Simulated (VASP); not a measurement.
## MnS (Alabandite): the relaxed cell at several levels

How close do the usual functionals, with and without dispersion, come to the cell of MnS (Alabandite)? The levels: PBE, LDA, r2SCAN and PBE + D3(BJ). LASPH is on for some levels and off for others; the table marks which. The start is a cell from a database of measured crystal structures.

Main program and level: VASP 6.6.1; PBE, spin-polarised from a ferromagnetic start (one magnetic atom a cell); plane waves and PAW (Mn_pv, S), in the first sound run; inputs show where later runs differ.

The experiments to compare with:

“Selective orbital imaging of excited states with x-ray spectroscopy: the example of alpha-MnS” (2021, arxiv:2101.01947) reports for MnS, rock salt, by powder X-ray diffraction (ground crystallites grown by iodine chemical vapor transport): lattice constant a (cubic lattice constant) 5.224 Å [Measured on a few ground crystallites selected from the growth batch; measurement …].

This is a report of a sequence of runs, with most program output left out.

**1. Starting point**

Before any relaxation, the start is as follows. The structure is cubic, space group Fm-3m (No. 225). The conventional cell has a = 5.224 Å, b = 5.224 Å, c = 5.224 Å, α = 90.00°, β = 90.00°, γ = 90.00°. Nearest to Mn lie 6 S at 2.61 Å. S has 6 Mn at 2.61 Å nearest. Farther neighbours and most contacts between anions are not listed.

Coordinates:

```xyz
2
Lattice="0.0000 2.6122 2.6122 2.6122 0.0000 2.6122 2.6122 2.6122 0.0000" Properties=species:S:1:pos:R:3 pbc="T T T"
Mn    0.0000    0.0000    0.0000
S     2.6122    2.6122    2.6122
```

**2. Relaxation with PBE**

The start need not lie at this functional's minimum. ISIF = 3 frees volume, shape and positions, and EDIFFG sets the threshold on forces and stress at which the search stops. PBE, the usual starting point, adds the gradient of the density.

Input file INCAR:

```
SYSTEM = MnS
PREC = Accurate
ENCUT = 520
EDIFF = 1E-06
NELM = 100
ISMEAR = -1
SIGMA = 0.05
LREAL = .FALSE.
ALGO = Normal
GGA = PE
NBANDS = 19
ISPIN = 2
MAGMOM = 4 0
LMAXMIX = 4
LORBIT = 11
LWAVE = .FALSE.
LCHARG = .FALSE.
KPAR = 2
IBRION = 2
NSW = 60
ISIF = 3
EDIFFG = -0.01
```

Input file POSCAR:

```
MnS
1.0
    0.0000000000      2.6122500000      2.6122500000
    2.6122500000      0.0000000000      2.6122500000
    2.6122500000      2.6122500000      0.0000000000
Mn S
1 1
Direct
    0.0000000000      0.0000000000      0.0000000000
    0.5000000000      0.5000000000      0.5000000000
```

Input file KPOINTS:

```
Automatic mesh
0
Gamma
6 6 6
0 0 0
```

Potentials, in the order of the species: Mn_pv and S (PBE family, release 64).

The run is started by

```sh
$ mpirun -np 2 vasp_std
```

The job ended after 44 s (2 MPI ranks of AMD EPYC 7R43, shared host; peak memory 0.27 GiB; 87 s of CPU time).

The cell holds one magnetic atom, so no antiferromagnetic order fits into it. Experiment finds antiferromagnetic order in this phase (below 150 K, arxiv:1108.4537), so this ferromagnetic run describes another state. The k-mesh is coarse for a metal. LASPH is off, so gradient terms of the non-spherical density inside the spheres are left out; for open d or f shells this can shift gaps and moments. The run keeps the 48 symmetry operations of its start, so it cannot find a distortion of lower symmetry.

Step by step:

```csv
step,energy less that of the first step (eV),largest force (eV/Å),pressure (GPa),volume (Å³)
1,0.0000,0.0000,-4.07,35.65
2,-0.0320,0.0000,-0.47,33.37
3,-0.0324,0.0000,0.01,33.07
```

| conventional cell, symmetrised | before | after | change |
| --- | --- | --- | --- |
| a (Å) | 5.224 | 5.095 | -2.5 % |
| b (Å) | 5.224 | 5.095 | -2.5 % |
| c (Å) | 5.224 | 5.095 | -2.5 % |
| volume (Å³/atom) | 17.83 | 16.53 | -7.2 % |

The relaxed structure:

```cif
data_structure
_symmetry_space_group_name_H-M 'P 1'
_symmetry_Int_Tables_number 1
_cell_length_a 3.6028
_cell_length_b 3.6028
_cell_length_c 3.6028
_cell_angle_alpha 60.000
_cell_angle_beta 60.000
_cell_angle_gamma 60.000
_cell_volume 33.07
loop_
_atom_site_label
_atom_site_type_symbol
_atom_site_fract_x
_atom_site_fract_y
_atom_site_fract_z
_atom_site_occupancy
Mn1 Mn 0.00000 0.00000 0.00000 1
S2 S 0.50000 0.50000 0.50000 1
```

This step gave:

| Quantity | Value |
| --- | --- |
| electrons | 19 |
| bands | 19 |
| irreducible k-points | 16 |
| symmetry operations | 48 |
| free energy (TOTEN) | -14.10 eV |
| energy at zero smearing | -14.10 eV |
| Fermi energy | 7.435 eV |
| pressure | 0.008671 GPa |
| moment of the cell, from the last line of the log | 4.489 μB |
| metallic | yes |
| SCF cycles over all ionic steps | 33 |

Spin moment in the PAW sphere by atom:

| atom | spin moment in the PAW sphere (μB) |
| --- | --- |
| Mn1 | 4.10 |
| S2 | 0.08 |

It ends with forces that vanish by symmetry and a pressure of 0.01 GPa. The volume lies -7.2 % from that of the database's start, which holds the thermal and zero-point expansion of its experiment. The conventional cell has a = 5.095 Å. Against its usual tendency, PBE gives a cell smaller than the listed one. The largest moment is 4.10 μB.

**3. Relaxation with LDA**

This step: LDA, spin-polarised from a ferromagnetic start (one magnetic atom a cell); plane waves and PAW (Mn_pv, S) (VASP 6.6.1).

LDA, the lowest rung, knows the local density alone.

Edit INCAR of step 2 so:

```diff
@@ -9,3 +9,3 @@
 ALGO = Normal
-GGA = PE
+GGA = CA
 NBANDS = 19
```

POSCAR is that of step 2.

KPOINTS is that of step 2.

The run is started by

```sh
$ mpirun -np 2 vasp_std
```

It took 78 s on 2 MPI ranks; peak memory 0.26 GiB; 2.6 min of CPU time.

The PAW data sets were made with PBE, though LDA sets exist; this is a small mismatch. After so large a change of volume the plane waves of the start cell no longer fit, so the final stress carries a basis-set error.

Relaxation path:

| step | energy less that of the first step (eV) | largest force (eV/Å) | pressure (GPa) | volume (Å³) |
| --- | --- | --- | --- | --- |
| 1 | 0.0000 | 0.0000 | -12.81 | 35.65 |
| 2 | -0.3889 | 0.0000 | -6.36 | 28.79 |
| 3 | -0.2983 | 0.0000 | 14.68 | 24.73 |
| 4 | -0.4194 | 0.0000 | -0.29 | 27.39 |
| 5 | -0.4192 | 0.0000 | 0.60 | 27.24 |
| 6 | -0.4193 | 0.0000 | -0.44 | 27.45 |
| 7 | -0.4194 | 0.0000 | -0.06 | 27.36 |

```csv
"conventional cell, symmetrised",before,after,change
a (Å),5.224,4.783,-8.4 %
b (Å),5.224,4.783,-8.4 %
c (Å),5.224,4.783,-8.4 %
volume (Å³/atom),17.83,13.68,-23.3 %
```

The relaxed structure:

```xyz
2
Lattice="0.0000 2.3917 2.3917 2.3917 0.0000 2.3917 2.3917 2.3917 0.0000" Properties=species:S:1:pos:R:3 pbc="T T T"
Mn    0.0000    0.0000    0.0000
S     2.3917    2.3917    2.3917
```

Numbers from this step:

```yaml
free_energy_toten: -15.42 eV
energy_at_zero_smearing: -15.42 eV
fermi_energy: 9.290 eV
pressure: -0.05886 GPa
moment_of_the_cell_from_the_last_line_of_the_log: 3.445 μB
scf_cycles_over_all_ionic_steps: 73
```

Spin moment in the PAW sphere by atom:

```
atom  spin moment in the PAW sphere (μB)
 Mn1                                3.20
  S2                                0.05
```

It ends at 13.68 Å³/atom, -23.3 % from the start, with -0.06 GPa left. The conventional cell has a = 4.783 Å. The largest moment is 3.20 μB. That is far more than a functional's usual error.

**4. Relaxation with r2SCAN**

This step: r2SCAN, spin-polarised from a ferromagnetic start (one magnetic atom a cell); plane waves and PAW (Mn_pv, S) (VASP 6.6.1).

r2SCAN adds the kinetic-energy density, costs more than a GGA and is run with LASPH.

Edit INCAR of step 3 so:

```diff
@@ -9,3 +9,4 @@
 ALGO = Normal
-GGA = CA
+METAGGA = R2SCAN
+LASPH = .TRUE.
 NBANDS = 19
```

POSCAR is that of step 3.

KPOINTS is that of step 3.

The run is started by

```sh
$ mpirun -np 2 vasp_std
```

It took 2.5 min on 2 MPI ranks; peak memory 0.3 GiB; 5.1 min of CPU time.

The PAW data sets were made with PBE, which is usual practice but a small mismatch for other functionals.

The steps of the relaxation:

```csv
step,energy less that of the first step (eV),largest force (eV/Å),pressure (GPa),volume (Å³)
1,0.0000,0.0000,-0.45,35.65
2,-0.0004,0.0000,0.08,35.39
```

| conventional cell, symmetrised | before | after | change |
| --- | --- | --- | --- |
| a (Å) | 5.224 | 5.212 | -0.2 % |
| b (Å) | 5.224 | 5.212 | -0.2 % |
| c (Å) | 5.224 | 5.212 | -0.2 % |
| volume (Å³/atom) | 17.83 | 17.70 | -0.7 % |

The relaxed structure:

```cif
data_structure
_symmetry_space_group_name_H-M 'P 1'
_symmetry_Int_Tables_number 1
_cell_length_a 3.6853
_cell_length_b 3.6853
_cell_length_c 3.6853
_cell_angle_alpha 60.000
_cell_angle_beta 60.000
_cell_angle_gamma 60.000
_cell_volume 35.39
loop_
_atom_site_label
_atom_site_type_symbol
_atom_site_fract_x
_atom_site_fract_y
_atom_site_fract_z
_atom_site_occupancy
Mn1 Mn 0.00000 0.00000 0.00000 1
S2 S 0.50000 0.50000 0.50000 1
```

Spin moment in the PAW sphere by atom:

```
atom  spin moment in the PAW sphere (μB)
 Mn1                                4.49
  S2                                0.14
```

It ends at 17.70 Å³/atom, -0.7 % from the start, with 0.08 GPa left. The conventional cell has a = 5.212 Å. The largest moment is 4.49 μB.

**5. Relaxation with PBE + D3(BJ)**

This step: PBE with D3(BJ), spin-polarised from a ferromagnetic start (one magnetic atom a cell); plane waves and PAW (Mn_pv, S) (VASP 6.6.1).

A dispersion term adds the long-range attraction that semilocal functionals lack. D3 with Becke-Johnson damping keeps a finite attraction at short range.

Edit INCAR of step 4 so:

```diff
@@ -9,4 +9,4 @@
 ALGO = Normal
-METAGGA = R2SCAN
-LASPH = .TRUE.
+GGA = PE
+IVDW = 12
 NBANDS = 19
```

POSCAR is that of step 4.

KPOINTS is that of step 4.

The run is started by

```sh
$ mpirun -np 2 vasp_std
```

The job ended after 2.4 min (2 MPI ranks; peak memory 0.3 GiB).

Step by step:

| step | energy less that of the first step (eV) | largest force (eV/Å) | pressure (GPa) | volume (Å³) |
| --- | --- | --- | --- | --- |
| 1 | 0.0000 | 0.0000 | -7.76 | 35.65 |
| 2 | -0.0955 | 0.0000 | 51.13 | 31.38 |
| 3 | -0.0298 | 0.0000 | -6.89 | 35.00 |
| 4 | -0.0497 | 0.0000 | -6.15 | 34.51 |
| 5 | -0.1005 | 0.0000 | -3.99 | 32.92 |
| 6 | -0.1157 | 0.0000 | -2.26 | 32.14 |
| 7 | -0.1195 | 0.0000 | -0.79 | 31.76 |
| 8 | -0.1186 | 0.0000 | 3.86 | 31.57 |
| 9 | -0.1197 | 0.0000 | 0.07 | 31.68 |

```csv
"conventional cell, symmetrised",before,after,change
a (Å),5.224,5.023,-3.9 %
b (Å),5.224,5.023,-3.9 %
c (Å),5.224,5.023,-3.9 %
volume (Å³/atom),17.83,15.84,-11.1 %
```

The relaxed structure:

```
Mn S
1.0
     0.00000    2.51152    2.51152
     2.51152    0.00000    2.51152
     2.51152    2.51152    0.00000
Mn S
1 1
Direct
  0.00000 0.00000 0.00000
  0.50000 0.50000 0.50000
```

Spin moment in the PAW sphere by atom:

```csv
atom,spin moment in the PAW sphere (μB)
Mn1,4.05
S2,0.08
```

It ends at 15.84 Å³/atom, -11.1 % from the start, with 0.07 GPa left. The conventional cell has a = 5.023 Å. The largest moment is 4.05 μB. Against plain PBE, the dispersion term moves a by -1.4 %.

**6. The cells as a table**

This step: relaxed cells at several levels; plane waves and PAW (VASP 6.6.1).

This step runs nothing: it gathers the runs above.

Lengths are those of the conventional cell; cost is the wall time of each run, as given at its step, times its ranks, without the set-up around it; LASPH differs between rows, which moves results and costs too. Results by level, by row:

| level | volume (Å³/atom) | change from the start (%) | a (Å) | largest site moment (μB) | cost (core minutes) | LASPH |
| --- | --- | --- | --- | --- | --- | --- |
| PBE | 16.53 | -7.2 | 5.095 | 4.102 | 1.47 | off |
| LDA | 13.68 | -23.3 | 4.783 | 3.2 | 2.6 | off |
| r2SCAN | 17.7 | -0.7 | 5.212 | 4.488 | 5.1 | on |
| PBE + D3(BJ) | 15.84 | -11.1 | 5.023 | 4.055 | 4.84 | off |

**7. Results**

* volume, PBE: 16.53 Å³/atom
* volume, LDA: 13.68 Å³/atom
* volume, r2SCAN: 17.70 Å³/atom
* volume, PBE + D3(BJ): 15.84 Å³/atom

What this shows: For MnS (Alabandite) the levels give volumes between 13.68 Å³/atom (LDA) and 17.70 Å³/atom (r2SCAN), a spread of 29.4 %, while the cost of the finished runs spans a factor of 3.5. Within 1 % of experiment on every length: r2SCAN. The nearest is r2SCAN. Thermal and zero-point expansion, often some tenths of a per cent in length, bear on this order: with the measured lengths lowered by an assumed 0.4 % the nearest is still r2SCAN. The costs hold the number of ionic steps as well as the price of the functional. Adding D3(BJ) to PBE changes the volume by -4.2 % (a by -1.4 %). Within 0.02 Å all end in space group Fm-3m; the runs can't lower the symmetry of the start. The k-sampling is coarse for a metal, so the Fermi level, moments, pressures and the shape of the cell carry errors. Only the typed magnetic starts were tried, so the magnetic ground state may differ and with it the other results. Only ferromagnetic starts were used, while the crystal orders antiferromagnetically, so what depends on the order belongs to another state. LASPH is on for some levels and off for others, so differences between them are not the functional's alone. The largest site moment differs between levels, from 3.20 μB (LDA) to 4.49 μB (r2SCAN); larger moments and larger volumes go together in magnets, so the two can't be judged apart. Each is a single relaxation on the plane waves of the start cell, so larger changes of volume carry a basis-set error that was not tested here.

Computed beside measured:

| quantity | measured | PBE | LDA | r2SCAN | PBE + D3(BJ) |
| --- | --- | --- | --- | --- | --- |
| lattice constant a (Å) | 5.224 | 5.095 (-2.5 %) | 4.783 (-8.4 %) | 5.212 (-0.2 %) | 5.023 (-3.8 %) |

Measured values from arxiv:2101.01947 (2021).

Verdict: For the lattice constant a, of the levels listed nearest comes r2SCAN (-0.2 %) and farthest LDA (-8.4 %). The runs are ferromagnetic and the sample is antiferromagnetic, so the match is not graded. Zero-point motion and thermal expansion are not in the computed lattice constants.

[Lines on the potential files, build, host, timing and source positions are cut from VASP's logs without a mark.]

[Logs are printed without paths, hosts, clocks, repeated set-up lines and the standing remarks that a program may print on its own settings, such as how far it seeks lower states.]

[Hosts, paths, dates, database ids (printed as entryN), source tags and the programs' standing remarks are cut or masked in the printed files.]

[A measured line is paired with the nearest computed mode of its activity, which favours agreement.]

[In band tables of VASP the shares of atoms and orbitals are scaled to a sum of 1 inside the atoms' spheres.]
